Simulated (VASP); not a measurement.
# Cu3Pd (Pm-3m) in VASP: single point with r2SCAN

Aim: the single point of Cu3Pd with r2SCAN.

Everything below comes from runs of VASP 6.6.1. Logs are shortened: lines on timing, memory, paths and dates and some standing lists are left out, and cuts for length are marked.

### 1 The cell of the first run

It takes space group Pm-3m (No. 221, cubic). Conventional cell: a = 3.672 Å, b = 3.672 Å, c = 3.672 Å, α = 90.00°, β = 90.00°, γ = 90.00°. Cu (site symmetry 4/mmm) has 8 Cu at 2.60 Å and 4 Pd at 2.60 Å within 3.4 Å. Within 3.4 Å of Pd (site symmetry m-3m) lie 12 Cu at 2.60 Å.

### 2 Single point, r2SCAN

File POSCAR:

```
Cu3Pd
1.0
    3.6719638325      0.0000000000      0.0000000000
    0.0000000000      3.6719638325      0.0000000000
    0.0000000000      0.0000000000      3.6719638325
Cu Pd
3 1
Direct
    0.0000000000      0.5000000000      0.5000000000
    0.5000000000      0.0000000000      0.5000000000
    0.5000000000      0.5000000000      0.0000000000
    0.0000000000      0.0000000000      0.0000000000
```

File INCAR.step1:

```
PREC = Accurate
ENCUT = 520
ISMEAR = 0
SIGMA = 0.1
LREAL = F
LASPH = T
NELM = 60
NBANDS = 30
GGA = PE
ALGO = Normal
EDIFF = 1E-4
LWAVE = T
LCHARG = F
```

File INCAR.step2:

```
PREC = Accurate
ENCUT = 520
EDIFF = 1E-7
ISMEAR = 0
SIGMA = 0.1
LREAL = F
LASPH = T
NELM = 60
ALGO = Normal
ISIF = 2
LWAVE = F
LCHARG = F
METAGGA = R2SCAN
LMIXTAU = T
NBANDS = 30
ISTART = 1
```

File KPOINTS:

```
Automatic mesh
0
Gamma
  10 10 10
```

Potentials or basis: VASP PAW PBE potentials, release 64 (Cu, Pd).

Command:

```
$ cat potpaw_PBE.64/Cu/POTCAR potpaw_PBE.64/Pd/POTCAR > POTCAR
$ cp INCAR.step1 INCAR
$ mpirun -np 1 vasp_std > vasp.out
$ cp INCAR.step2 INCAR
$ mpirun -np 1 vasp_std > vasp.out
```

OUTCAR:

```text
PREC = Accurate
   ENCUT = 520
   EDIFF = 1E-7
   ISMEAR = 0
   LREAL = F
   LASPH = T
   NELM = 60
   ISIF = 2
   METAGGA = R2SCAN
   ISTART = 1

 ion  position               nearest neighbor table
   1  0.000  0.500  0.500-   2 2.60   3 2.60   4 2.60   3 2.60   4 2.60   2 2.60   4 2.60   4 2.60
                             2 2.60   3 2.60   3 2.60   2 2.60
   2  0.500  0.000  0.500-   1 2.60   3 2.60   4 2.60   3 2.60   4 2.60   1 2.60   3 2.60   3 2.60
                             1 2.60   4 2.60   4 2.60   1 2.60
   3  0.500  0.500  0.000-   1 2.60   2 2.60   4 2.60   1 2.60   2 2.60   2 2.60   4 2.60   2 2.60
                             1 2.60   4 2.60   1 2.60   4 2.60
   4  0.000  0.000  0.000-   1 2.60   2 2.60   3 2.60   1 2.60   2 2.60   1 2.60   3 2.60   1 2.60
                             2 2.60   3 2.60   2 2.60   3 2.60

  LATTYP: Found a simple cubic cell.
 ALAT       =     3.6719638325

  Lattice vectors:

 A1 = (   3.6719638325,   0.0000000000,   0.0000000000)
 A2 = (   0.0000000000,   3.6719638325,   0.0000000000)
 A3 = (   0.0000000000,   0.0000000000,   3.6719638325)

Analysis of symmetry for initial positions (statically):
=====================================================================
 Subroutine PRICEL returns:
 Original cell was already a primitive cell.

 Routine SETGRP: Setting up the symmetry group for a
 simple cubic supercell.

 Subroutine GETGRP returns: Found 48 space group operations
 (whereof 48 operations were pure point group operations)
 out of a pool of 48 trial point group operations.

The static configuration has the point symmetry O_h .

Analysis of symmetry for dynamics (positions and initial velocities):
=====================================================================
 Subroutine PRICEL returns:
 Original cell was already a primitive cell.

 Routine SETGRP: Setting up the symmetry group for a
 simple cubic supercell.

 Subroutine GETGRP returns: Found 48 space group operations
 (whereof 48 operations were pure point group operations)
 out of a pool of 48 trial point group operations.

The dynamic configuration has the point symmetry O_h .

 Subroutine INISYM returns: Found 48 space group operations
 (whereof 48 operations are pure point group operations),
 and found     1 'primitive' translations

----------------------------------------------------------------------------------------

                                     Primitive cell

  volume of cell :      49.5103

  direct lattice vectors                    reciprocal lattice vectors
     3.671963832  0.000000000  0.000000000     0.272333837  0.000000000  0.000000000
     0.000000000  3.671963832  0.000000000     0.000000000  0.272333837  0.000000000
     0.000000000  0.000000000  3.671963832     0.000000000  0.000000000  0.272333837

  length of vectors
     3.671963832  3.671963832  3.671963832     0.272333837  0.272333837  0.272333837

  position of ions in fractional coordinates (direct lattice)
     0.000000000  0.500000000  0.500000000
     0.500000000  0.000000000  0.500000000
     0.500000000  0.500000000  0.000000000
     0.000000000  0.000000000  0.000000000

  ion indices of the primitive-cell ions
   primitive index   ion index
                 1           1
                 2           2
                 3           3
                 4           4

----------------------------------------------------------------------------------------

 KPOINTS: Automatic mesh

Automatic generation of k-mesh.
 Grid dimensions read from file:
 generate k-points for:   10   10   10

 Generating k-lattice:

  Cartesian coordinates                     Fractional coordinates (reciprocal lattice)
     0.027233384  0.000000000  0.000000000     0.100000000  0.000000000  0.000000000
     0.000000000  0.027233384  0.000000000     0.000000000  0.100000000  0.000000000
     0.000000000  0.000000000  0.027233384     0.000000000  0.000000000  0.100000000

  Length of vectors
     0.027233384  0.027233384  0.027233384

  Shift w.r.t. Gamma in fractional coordinates (k-lattice)
     0.000000000  0.000000000  0.000000000

 Subroutine IBZKPT returns following result:
 ===========================================

 Found     56 irreducible k-points:

 Following reciprocal coordinates:
            Coordinates               Weight
  0.000000  0.000000  0.000000      1.000000
  0.100000  0.000000  0.000000      6.000000
  0.200000  0.000000  0.000000      6.000000
  0.300000  0.000000  0.000000      6.000000
  0.400000  0.000000  0.000000      6.000000
  0.500000  0.000000  0.000000      3.000000
[... 16 lines left out ...]
  0.200000  0.100000  0.100000     24.000000
  0.300000  0.100000  0.100000     24.000000
 [... further k-points ...]
   k-points           NKPTS =     56   k-points in BZ     NKDIM =     56   number of bands    NBANDS=     30
   number of dos      NEDOS =    301   number of ions     NIONS =      4
   total plane-waves  NPLWV =  21952
   dimension x,y,z NGX =    28 NGY =   28 NGZ =   28
   dimension x,y,z NGXF=    56 NGYF=   56 NGZF=   56
   ions per type =               3   1
   NGX,Y,Z   is equivalent  to a cutoff of  12.68, 12.68, 12.68 a.u.
   NGXF,Y,Z  is equivalent  to a cutoff of  25.35, 25.35, 25.35 a.u.
 SYSTEM =  unknown system
   PREC   = accura    normal or accurate (medium, high low for compatibility)
   ISTART =      1    job   : 0-new  1-cont  2-samecut
   ICHARG =      0    charge: 1-file 2-atom 10-const
   ISPIN  =      1    spin polarized calculation?
   LNONCOLLINEAR =      F non collinear calculations
   LSORBIT =      F    spin-orbit coupling
   LASPH  =      T    aspherical Exc in radial PAW
   ENCUT  =  520.0 eV  38.22 Ry    6.18 a.u.   6.83  6.83  6.83*2*pi/ulx,y,z
   NELM   =     60;   NELMIN=  2; NELMDL=  0     # of ELM steps
   EDIFF  = 0.1E-06   stopping-criterion for ELM
   LREAL  =      F    real-space projection
   EDIFFG = 0.1E-05   stopping-criterion for IOM
   NSW    =      0    number of steps for IOM
   IBRION =     -1    ionic relax: 0-MD 1-quasi-New 2-CG
   NFREE  =      0    steps in history (QN), initial steepest desc. (CG)
   ISIF   =      2    stress and relaxation
   ISYM   =      2    0-nonsym 1-usesym 2-fastsym
   POTIM  = 0.5000    time-step for ionic-motion
   TEBEG  =    0.0;   TEEND  =   0.0 temperature during run
   PSTRESS=    0.0 pullay stress
   NELECT =      43.0000    total number of electrons
   NUPDOWN=      -1.0000    fix difference up-down
   EMIN   =  10.00;   EMAX   =-10.00  energy-range for DOS
   EFERMI =   0.00;   METHOD = LEGACY
   ISMEAR =     0;   SIGMA  =   0.10  broadening in eV -4-tet -1-fermi 0-gaus
   EFERMI_NEDOS =   21; number of points for ismear=-14 and -15
   IALGO  =     38    algorithm
   IMIX   =      4    mixing-type and parameters
     AMIX     =   0.40;   BMIX     =  1.00
     AMIX_MAG =   1.60;   BMIX_MAG =  1.00
  volume/ion in A,a.u.               =      12.38        83.53
  Fermi-wavevector in a.u.,A,eV,Ry     =   1.561946  2.951649 33.193783  2.439674
  Thomas-Fermi vector in A             =   2.664936
   LORBIT       =      0    0 simple, 1 ext, 2 COOP (PROOUT), +10 PAW based schemes
   METAGGA = R2SCAN    functional components
   LHFCALC =     F    Hartree Fock is set to
   AEXX    =    0.0000 exact exchange contribution
   IVDW    =     0    specifies the selected vdW correction
   LEPSILON=     F    determine dielectric tensor
   LRPA    =     F    only Hartree local field effects (RPA)
 non-spin polarized calculation
 Gauss-broadening in eV      SIGMA  =   0.10
  energy-cutoff  :      520.00
  volume of cell :       49.51
 maximum number of plane-waves:      1357
 NGX is ok and might be reduce to    28
   NGX = 13   NGY = 13   NGZ = 13

 number of electron      43.0000089 magnetization

 Free energy of the ion-electron system (eV)
  ---------------------------------------------------
  ext. energy  EPLUGINS =         0.00000000
  ---------------------------------------------------
  free energy    TOTEN  =       -55.85358328 eV

  energy without entropy =      -55.84693353  energy(sigma->0) =      -55.85025840

 E-fermi :   8.0917     XC(G=0): -13.9250

 val. band max:        8.0657635017   @ k =   0.4000   0.3000   0.1000
 cond. band min:       8.1174436771   @ k =   0.5000   0.5000   0.3000
 fundamental gap:      0.0516801754
 Fermi energy:         8.0916790972

 k-point     1 :       0.0000    0.0000    0.0000
  band No.  band energies     occupation
      1      -0.8324      2.00000
      2       2.7001      2.00000
      3       2.7001      2.00000
      4       3.4677      2.00000
      5       3.4677      2.00000
      6       3.4677      2.00000
[... 22 lines left out ...]
     29      20.9923      0.00000
     30      20.9923      0.00000

 k-point     2 :       0.1000    0.0000    0.0000
  band No.  band energies     occupation
      1      -0.7050      2.00000
      2       2.7544      2.00000
      3       2.7598      2.00000
      4       3.5048      2.00000
      5       3.5112      2.00000
      6       3.5112      2.00000
[... 22 lines left out ...]
     29      20.8430      0.00000
     30      20.8430      0.00000

 k-point     3 :       0.2000    0.0000    0.0000
  band No.  band energies     occupation
      1      -0.3288      2.00000
      2       2.8767      2.00000
      3       2.9261      2.00000
      4       3.6118      2.00000
      5       3.6415      2.00000
      6       3.6415      2.00000
[... 22 lines left out ...]
     29      19.9992      0.00000
     30      20.0591      0.00000

 k-point     4 :       0.3000    0.0000    0.0000
  band No.  band energies     occupation
      1       0.2745      2.00000
      2       2.9151      2.00000
      3       3.1582      2.00000
      4       3.7746      2.00000
      5       3.8558      2.00000
      6       3.8558      2.00000
[... 616 lines left out ...]
     29      19.8371      0.00000
     30      21.0119      0.00000

 k-point    23 :       0.2000    0.1000    0.1000
  band No.  band energies     occupation
      1      -0.0862      2.00000
      2       3.0031      2.00000
      3       3.0316      2.00000
      4       3.6625      2.00000
      5       3.6865      2.00000
      6       3.7523      2.00000
[... 22 lines left out ...]
     29      19.9160      0.00000
     30      20.8444      0.00000

 k-point    24 :       0.3000    0.1000    0.1000
  band No.  band energies     occupation
      1       0.5024      2.00000
      2       3.0553      2.00000
      3       3.2619      2.00000
      4       3.8190      2.00000
      5       3.8610      2.00000
      6       3.9501      2.00000
[... 22 lines left out ...]
     29      21.0665      0.00000
     30      21.5126      0.00000

 [... further k-points ...]

------------------------ aborting loop because EDIFF is reached ----------------------------------------

  FORCE on cell =-STRESS in cart. coord.  units (eV):
  Direction    XX          YY          ZZ          XY          YZ          ZX
  --------------------------------------------------------------------------------------
  -------------------------------------------------------------------------------------
  Total        0.2601906      0.2601906      0.2601906      0.0000000     -0.0000000      0.0000000
  in kB        8.4199014      8.4199014      8.4199014      0.0000000     -0.0000000      0.0000000
  external PRESSURE =       8.4199014 kB  Pullay stress =       0.0000000 kB

 VOLUME and BASIS-vectors are now :
 -----------------------------------------------------------------------------
  energy-cutoff  :      520.00
  volume of cell :       49.51
      direct lattice vectors                 reciprocal lattice vectors
     3.671963832  0.000000000  0.000000000     0.272333837  0.000000000  0.000000000
     0.000000000  3.671963832  0.000000000     0.000000000  0.272333837  0.000000000
     0.000000000  0.000000000  3.671963832     0.000000000  0.000000000  0.272333837

 POSITION                                       TOTAL-FORCE (eV/Angst)
 -----------------------------------------------------------------------------------
      0.00000      1.83598      1.83598         0.000000      0.000000      0.000000
      1.83598      0.00000      1.83598         0.000000      0.000000      0.000000
      1.83598      1.83598      0.00000         0.000000      0.000000      0.000000
      0.00000      0.00000      0.00000         0.000000      0.000000      0.000000
 -----------------------------------------------------------------------------------
    total drift:                                0.000000      0.000000      0.000000

  FREE ENERGIE OF THE ION-ELECTRON SYSTEM (eV)
  ---------------------------------------------------
  free  energy   TOTEN  =       -55.8535832827 eV

  energy  without entropy=      -55.8469335251  energy(sigma->0) =      -55.85025840
```

Run time: 8.7 min. Hardware: 1 thread of Oxide Virtual Turin-like, shared host; peak memory 0.18 GiB.

Results:

```
Free energy            : -55.8536 eV
Pressure               : 0.8 GPa
Band gap on the k mesh : zero (an odd number of electrons rules out a gap without spin polarisation)
```

Caveat: the PAW data sets were made with another functional, which shifts forces and pressure a little.

The gap in the log of VASP goes by the Fermi energy; the results here count the filled bands.